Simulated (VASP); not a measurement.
# ThTe (Pm-3m) in VASP: notebook

One crystal, ThTe, is run at these levels: PBE; tasks: electric field gradients.

All numbers are computed with VASP 6.6.1; they aren't measurements. Logs are shortened: lines on timing, memory, paths and dates and some standing lists are left out, and cuts for length are marked.

## (1) The crystal as given

Symmetry: Pm-3m, No. 221, cubic system. The conventional cell has a = 3.827 Å, b = 3.827 Å, c = 3.827 Å, α = 90.00°, β = 90.00°, γ = 90.00°. Th (site symmetry m-3m) has 8 Te at 3.31 Å as nearest neighbours. Te (site symmetry m-3m) is surrounded by 8 Th at 3.31 Å.

## (2) Electric field gradients, PBE (equal xy, yz and zx shear strains of -4 %, PAW files)

The input, INCAR:

```
  PREC = Accurate
  ENCUT = 520
  EDIFF = 1E-8
  ISMEAR = -1
  SIGMA = 0.05
  LREAL = F
  LASPH = T
  NELM = 100
  ALGO = Normal
  ISIF = 2
  LWAVE = F
  LCHARG = F
  GGA = PE
  LEFG = T
  NBANDS = 16
```

The input, KPOINTS:

```
regular mesh
0
Gamma
  10 10 10
```

The input, POSCAR:

```
ThTe
1.0
    3.8270000000     -0.0765400000     -0.0765400000
   -0.0765400000      3.8270000000     -0.0765400000
   -0.0765400000     -0.0765400000      3.8270000000
Th Te
1 1
Direct
    0.0000000000      0.0000000000      0.0000000000
    0.5000000000      0.5000000000      0.5000000000
```

Potentials or basis: VASP PAW PBE potentials, release 64 (Th, Te).

Started as:

```bash
> cat potpaw_PBE.64/Th/POTCAR potpaw_PBE.64/Te/POTCAR > POTCAR
> mpirun -np 1 vasp_std > vasp.out
```

OUTCAR:

```text
PREC = Accurate
   ENCUT = 520
   EDIFF = 1E-8
   ISMEAR = -1
   LREAL = F
   LASPH = T
   NELM = 100
   ISIF = 2
   GGA = PE

 ion  position               nearest neighbor table
   1  0.000  0.000  0.000-   2 3.18   2 3.18   2 3.36   2 3.36   2 3.36   2 3.36   2 3.36   2 3.36

   2  0.500  0.500  0.500-   1 3.18   1 3.18   1 3.36   1 3.36   1 3.36   1 3.36   1 3.36   1 3.36

  LATTYP: Found a trigonal (rhomboedric) cell.
 ALAT       =     3.8285304940
 COS(alpha) =    -0.0395683453

  Lattice vectors:

 A1 = (   3.8270000000,  -0.0765400000,  -0.0765400000)
 A2 = (  -0.0765400000,   3.8270000000,  -0.0765400000)
 A3 = (  -0.0765400000,  -0.0765400000,   3.8270000000)

Analysis of symmetry for initial positions (statically):
=====================================================================
 Subroutine PRICEL returns:
 Original cell was already a primitive cell.

 Routine SETGRP: Setting up the symmetry group for a
 trigonal (rhombohedral) supercell.

 Subroutine GETGRP returns: Found 12 space group operations
 (whereof 12 operations were pure point group operations)
 out of a pool of 12 trial point group operations.

The static configuration has the point symmetry D_3d.

Analysis of symmetry for dynamics (positions and initial velocities):
=====================================================================
 Subroutine PRICEL returns:
 Original cell was already a primitive cell.

 Routine SETGRP: Setting up the symmetry group for a
 trigonal (rhombohedral) supercell.

 Subroutine GETGRP returns: Found 12 space group operations
 (whereof 12 operations were pure point group operations)
 out of a pool of 12 trial point group operations.

The dynamic configuration has the point symmetry D_3d.

 Subroutine INISYM returns: Found 12 space group operations
 (whereof 12 operations are pure point group operations),
 and found     1 'primitive' translations

----------------------------------------------------------------------------------------

                                     Primitive cell

  volume of cell :      55.9818

  direct lattice vectors                    reciprocal lattice vectors
     3.827000000 -0.076540000 -0.076540000     0.261514762  0.005337036  0.005337036
    -0.076540000  3.827000000 -0.076540000     0.005337036  0.261514762  0.005337036
    -0.076540000 -0.076540000  3.827000000     0.005337036  0.005337036  0.261514762

  length of vectors
     3.828530494  3.828530494  3.828530494     0.261623658  0.261623658  0.261623658

  position of ions in fractional coordinates (direct lattice)
     0.000000000  0.000000000  0.000000000
     0.500000000  0.500000000  0.500000000

  ion indices of the primitive-cell ions
   primitive index   ion index
                 1           1
                 2           2

----------------------------------------------------------------------------------------

 KPOINTS: regular mesh

Automatic generation of k-mesh.
 Grid dimensions read from file:
 generate k-points for:   10   10   10

 Generating k-lattice:

  Cartesian coordinates                     Fractional coordinates (reciprocal lattice)
     0.026151476  0.000533704  0.000533704     0.100000000  0.000000000  0.000000000
     0.000533704  0.026151476  0.000533704     0.000000000  0.100000000  0.000000000
     0.000533704  0.000533704  0.026151476     0.000000000  0.000000000  0.100000000

  Length of vectors
     0.026162366  0.026162366  0.026162366

  Shift w.r.t. Gamma in fractional coordinates (k-lattice)
     0.000000000  0.000000000  0.000000000

 Subroutine IBZKPT returns following result:
 ===========================================

 Found    116 irreducible k-points:

 Following reciprocal coordinates:
            Coordinates               Weight
  0.000000  0.000000  0.000000      1.000000
  0.100000  0.000000  0.000000      6.000000
  0.200000  0.000000  0.000000      6.000000
  0.300000  0.000000  0.000000      6.000000
  0.400000  0.000000  0.000000      6.000000
  0.500000 -0.000000  0.000000      3.000000
[... 16 lines left out ...]
  0.300000  0.300000 -0.000000      6.000000
  0.400000  0.300000  0.000000     12.000000
 [... further k-points ...]
   k-points           NKPTS =    116   k-points in BZ     NKDIM =    116   number of bands    NBANDS=     16
   number of dos      NEDOS =    301   number of ions     NIONS =      2
   total plane-waves  NPLWV =  21952
   dimension x,y,z NGX =    28 NGY =   28 NGZ =   28
   dimension x,y,z NGXF=    56 NGYF=   56 NGZF=   56
   ions per type =               1   1
   NGX,Y,Z   is equivalent  to a cutoff of  12.16, 12.16, 12.16 a.u.
   NGXF,Y,Z  is equivalent  to a cutoff of  24.32, 24.32, 24.32 a.u.
 SYSTEM =  unknown system
   PREC   = accura    normal or accurate (medium, high low for compatibility)
   ISTART =      0    job   : 0-new  1-cont  2-samecut
   ICHARG =      2    charge: 1-file 2-atom 10-const
   ISPIN  =      1    spin polarized calculation?
   LNONCOLLINEAR =      F non collinear calculations
   LSORBIT =      F    spin-orbit coupling
   LASPH  =      T    aspherical Exc in radial PAW
   ENCUT  =  520.0 eV  38.22 Ry    6.18 a.u.   7.12  7.12  7.12*2*pi/ulx,y,z
   NELM   =    100;   NELMIN=  2; NELMDL= -5     # of ELM steps
   EDIFF  = 0.1E-07   stopping-criterion for ELM
   LREAL  =      F    real-space projection
   EDIFFG = 0.1E-06   stopping-criterion for IOM
   NSW    =      0    number of steps for IOM
   IBRION =     -1    ionic relax: 0-MD 1-quasi-New 2-CG
   NFREE  =      0    steps in history (QN), initial steepest desc. (CG)
   ISIF   =      2    stress and relaxation
   ISYM   =      2    0-nonsym 1-usesym 2-fastsym
   POTIM  = 0.5000    time-step for ionic-motion
   TEBEG  =    0.0;   TEEND  =   0.0 temperature during run
   PSTRESS=    0.0 pullay stress
   NELECT =      18.0000    total number of electrons
   NUPDOWN=      -1.0000    fix difference up-down
   EMIN   =  10.00;   EMAX   =-10.00  energy-range for DOS
   EFERMI =   0.00;   METHOD = LEGACY
   ISMEAR =    -1;   SIGMA  =   0.05  broadening in eV -4-tet -1-fermi 0-gaus
   EFERMI_NEDOS =   21; number of points for ismear=-14 and -15
   IALGO  =     38    algorithm
   IMIX   =      4    mixing-type and parameters
     AMIX     =   0.40;   BMIX     =  1.00
     AMIX_MAG =   1.60;   BMIX_MAG =  1.00
  volume/ion in A,a.u.               =      27.99       188.89
  Fermi-wavevector in a.u.,A,eV,Ry     =   1.121545  2.119413 17.114266  1.257863
  Thomas-Fermi vector in A             =   2.258199
   LORBIT       =      0    0 simple, 1 ext, 2 COOP (PROOUT), +10 PAW based schemes
   GGA     = PE    functional components
   LHFCALC =     F    Hartree Fock is set to
   AEXX    =    0.0000 exact exchange contribution
   IVDW    =     0    specifies the selected vdW correction
   LEPSILON=     F    determine dielectric tensor
   LRPA    =     F    only Hartree local field effects (RPA)
 non-spin polarized calculation
  energy-cutoff  :      520.00
  volume of cell :       55.98
 maximum number of plane-waves:      1526
   NGX = 15   NGY = 15   NGZ = 15

 number of electron      17.9999999 magnetization

 Free energy of the ion-electron system (eV)
  ---------------------------------------------------
  ext. energy  EPLUGINS =         0.00000000
  ---------------------------------------------------
  free energy    TOTEN  =       -12.73401703 eV

  energy without entropy =      -12.72800824  energy(sigma->0) =      -12.73101264

 E-fermi :   9.5154     XC(G=0): -10.8579

 val. band max:        9.5056744082   @ k =  -0.3000   0.5000   0.3000
 cond. band min:       9.5253798615   @ k =  -0.3000   0.4000   0.3000
 fundamental gap:      0.0197054533
 Fermi energy:         9.5154281763

 k-point     1 :       0.0000    0.0000    0.0000
  band No.  band energies     occupation
      1     -30.6824      2.00000
      2      -8.4192      2.00000
      3      -8.3158      2.00000
      4      -8.3158      2.00000
      5      -3.6914      2.00000
      6       7.3530      2.00000
[... 8 lines left out ...]
     15      11.3559      0.00000
     16      12.2905      0.00000
[... 419 lines left out ...]
 k-point    24 :       0.4000    0.3000    0.0000
  band No.  band energies     occupation
      1     -30.6284      2.00000
      2      -9.0994      2.00000
      3      -8.8115      2.00000
      4      -8.2024      2.00000
      5      -2.3309      2.00000
      6       4.2825      2.00000
[... 8 lines left out ...]
     15      11.4549      0.00000
     16      11.8037      0.00000

 [... further k-points ...]

------------------------ aborting loop because EDIFF is reached ----------------------------------------

  FORCE on cell =-STRESS in cart. coord.  units (eV):
  Direction    XX          YY          ZZ          XY          YZ          ZX
  --------------------------------------------------------------------------------------
  -------------------------------------------------------------------------------------
  Total        0.8246026      0.8246026      0.8246026      0.9769064      0.9769064      0.9769064
  in kB       23.5998006     23.5998006     23.5998006     27.9586744     27.9586744     27.9586744
  external PRESSURE =      23.5998006 kB  Pullay stress =       0.0000000 kB

 VOLUME and BASIS-vectors are now :
 -----------------------------------------------------------------------------
  energy-cutoff  :      520.00
  volume of cell :       55.98
      direct lattice vectors                 reciprocal lattice vectors
     3.827000000 -0.076540000 -0.076540000     0.261514762  0.005337036  0.005337036
    -0.076540000  3.827000000 -0.076540000     0.005337036  0.261514762  0.005337036
    -0.076540000 -0.076540000  3.827000000     0.005337036  0.005337036  0.261514762

 POSITION                                       TOTAL-FORCE (eV/Angst)
 -----------------------------------------------------------------------------------
      0.00000      0.00000      0.00000         0.000000     -0.000000      0.000000
      1.83696      1.83696      1.83696        -0.000000      0.000000      0.000000
 -----------------------------------------------------------------------------------
    total drift:                               -0.000000      0.000000     -0.000000

  FREE ENERGIE OF THE ION-ELECTRON SYSTEM (eV)
  ---------------------------------------------------
  free  energy   TOTEN  =       -12.7340170329 eV

  energy  without entropy=      -12.7280082394  energy(sigma->0) =      -12.73101264

 Electric field gradients (V/A^2)
---------------------------------------------------------------------
 ion       V_xx      V_yy      V_zz      V_xy      V_xz      V_yz
---------------------------------------------------------------------
   1      -0.000    -0.000     0.000   -46.917   -46.917   -46.917
   2      -0.000     0.000    -0.000   -36.483   -36.483   -36.483
---------------------------------------------------------------------

 Electric field gradients after diagonalization (V/A^2)
 (convention: |V_zz| > |V_xx| > |V_yy|)
----------------------------------------------------------------------
 ion       V_xx      V_yy      V_zz     asymmetry (V_yy - V_xx)/ V_zz
----------------------------------------------------------------------
   1      46.917    46.917   -93.833       0.000
   2      36.483    36.483   -72.966       0.000
----------------------------------------------------------------------

           NMR quadrupolar parameters

 Cq : quadrupolar parameter    Cq=e*Q*V_zz/h
 eta: asymmetry parameters     (V_yy - V_xx)/ V_zz
 Q  : nuclear electric quadrupole moment in mb (millibarn)
----------------------------------------------------------------------
 ion       Cq(MHz)       eta       Q (mb)
----------------------------------------------------------------------
   1      -0.227       0.000       1.000
   2      -0.176       0.000       1.000
----------------------------------------------------------------------
```

It took 75 s on 1 thread of Intel Xeon 6975P-C (Granite Rapids), shared host; peak memory 0.26 GiB.

What came out:

```
Free energy            : -12.7340 eV
Pressure               : 2.4 GPa
Band gap on the k mesh : none (metal or under the smearing width)
```

Stress tensor (GPa, compression positive):
```
2.36 2.80 2.80
2.80 2.36 2.80
2.80 2.80 2.36
```

Levels at points of the mesh, in eV from the Fermi level:
```tsv
k point	band 6	band 7	band 8	band 9	band 10	band 11	band 12	band 13
(0.00, 0.00, 0.00)	-2.16	-2.16	-2.09	-2.09	-2.02	1.30	1.42	1.42
(0.50, 0.00, 0.00)	-6.63	-3.23	-2.80	-1.11	0.24	1.18	1.29	1.49
(0.50, 0.50, 0.00)	-4.24	-4.03	-1.92	-1.91	0.63	0.81	1.26	1.28
(0.50, 0.50, 0.50)	-5.97	-5.97	-5.93	1.43	1.46	1.46	2.08	2.08
```

Electric field gradients, principal values (V/Å²):
```tsv
atom	Vxx	Vyy	Vzz
1 Th	46.917	46.917	-93.833
2 Te	36.483	36.483	-72.966
```

Caveat: spin-orbit coupling is left out, which moves the levels of the heavy elements.

## (3) Electric field gradients, PBE (z stretched by -3 % at fixed volume, PAW files)

The input, INCAR:

```
SYSTEM = ThTe
ALGO = Fast
EDIFF = 1E-8
ENCUT = 520
GGA = PE
ISIF = 2
ISMEAR = -1
LASPH = .TRUE.
LCHARG = .FALSE.
LEFG = .TRUE.
LREAL = .FALSE.
LWAVE = .FALSE.
NBANDS = 16
NELM = 80
PREC = Accurate
SIGMA = 0.05
```

The input, KPOINTS:

```
k-points
0
G
  10 10 10
  0 0 0
```

The input, POSCAR:

```
ThTe
1.0
    3.8857297738      0.0000000000      0.0000000000
    0.0000000000      3.8857297738      0.0000000000
    0.0000000000      0.0000000000      3.7121900000
Th Te
1 1
Direct
    0.0000000000      0.0000000000      0.0000000000
    0.5000000000      0.5000000000      0.5000000000
```

Potentials or basis: VASP PAW PBE potentials, release 64 (Th, Te).

Started as:

```bash
> cat potpaw_PBE.64/Th/POTCAR potpaw_PBE.64/Te/POTCAR > POTCAR
> mpirun -np 1 vasp_std > vasp.out
```

OUTCAR:

```text
SYSTEM = ThTe
   EDIFF = 1E-8
   ENCUT = 520
   GGA = PE
   ISIF = 2
   ISMEAR = -1
   LASPH = .TRUE.
   LREAL = .FALSE.
   NELM = 80
   PREC = Accurate

 ion  position               nearest neighbor table
   1  0.000  0.000  0.000-   2 3.32   2 3.32   2 3.32   2 3.32   2 3.32   2 3.32   2 3.32   2 3.32

   2  0.500  0.500  0.500-   1 3.32   1 3.32   1 3.32   1 3.32   1 3.32   1 3.32   1 3.32   1 3.32

  LATTYP: Found a simple tetragonal cell.
 ALAT       =     3.8857297738
 C/A-ratio  =     0.9553392068

  Lattice vectors:

 A1 = (   3.8857297738,   0.0000000000,   0.0000000000)
[... 672 lines left out ...]
  free  energy   TOTEN  =       -12.7588809484 eV

  energy  without entropy=      -12.7531376738  energy(sigma->0) =      -12.75600931

 Electric field gradients (V/A^2)
---------------------------------------------------------------------
 ion       V_xx      V_yy      V_zz      V_xy      V_xz      V_yz
---------------------------------------------------------------------
   1      -8.941    -8.941    17.883     0.000    -0.000    -0.000
   2      19.392    19.392   -38.785     0.000    -0.000    -0.000
---------------------------------------------------------------------

 Electric field gradients after diagonalization (V/A^2)
 (convention: |V_zz| > |V_xx| > |V_yy|)
----------------------------------------------------------------------
 ion       V_xx      V_yy      V_zz     asymmetry (V_yy - V_xx)/ V_zz
----------------------------------------------------------------------
   1      -8.941    -8.941    17.883       0.000
   2      19.392    19.392   -38.785       0.000
----------------------------------------------------------------------

           NMR quadrupolar parameters

 Cq : quadrupolar parameter    Cq=e*Q*V_zz/h
 eta: asymmetry parameters     (V_yy - V_xx)/ V_zz
 Q  : nuclear electric quadrupole moment in mb (millibarn)
----------------------------------------------------------------------
 ion       Cq(MHz)       eta       Q (mb)
----------------------------------------------------------------------
   1       0.043       0.000       1.000
   2      -0.094       0.000       1.000
----------------------------------------------------------------------
```

OSZICAR:

```text
N       E                     dE             d eps       ncg     rms          rms(c)
DAV:   1     0.133589799123E+03    0.13359E+03   -0.76326E+03  4032   0.104E+03
DAV:   2     0.918872617939E+00   -0.13267E+03   -0.12807E+03  4528   0.215E+02
DAV:   3    -0.129912569440E+02   -0.13910E+02   -0.13520E+02  5904   0.714E+01
[... 32 lines left out ...]
RMM:  36    -0.127588809001E+02   -0.31930E-07   -0.14891E-07  4465   0.128E-03    0.361E-04
RMM:  37    -0.127588809159E+02   -0.15787E-07   -0.14784E-07  4387   0.118E-03    0.313E-04
RMM:  38    -0.127588809303E+02   -0.14464E-07   -0.10741E-07  3797   0.102E-03    0.328E-04
RMM:  39    -0.127588809422E+02   -0.11894E-07   -0.91015E-08  3606   0.908E-04    0.286E-04
RMM:  40    -0.127588809484E+02   -0.62046E-08   -0.75146E-08  3366   0.885E-04
   1 F= -.12758881E+02 E0= -.12756009E+02  d E =-.574327E-02
```

Run time: 2.9 min. Hardware: 1 thread of Intel Xeon 6975P-C (Granite Rapids), shared host; peak memory 0.28 GiB.

What came out:

```
Free energy            : -12.7589 eV
Pressure               : 1.8 GPa
Band gap on the k mesh : none (metal or under the smearing width)
```

Electric field gradients, principal values (V/Å²):
| atom | Vxx | Vyy | Vzz |
| --- | --- | --- | --- |
| 1 Th | -8.941 | -8.941 | 17.883 |
| 2 Te | 19.392 | 19.392 | -38.785 |

Caveat: spin-orbit coupling is left out, which moves the levels of the heavy elements.

[end of part 1 of 3]
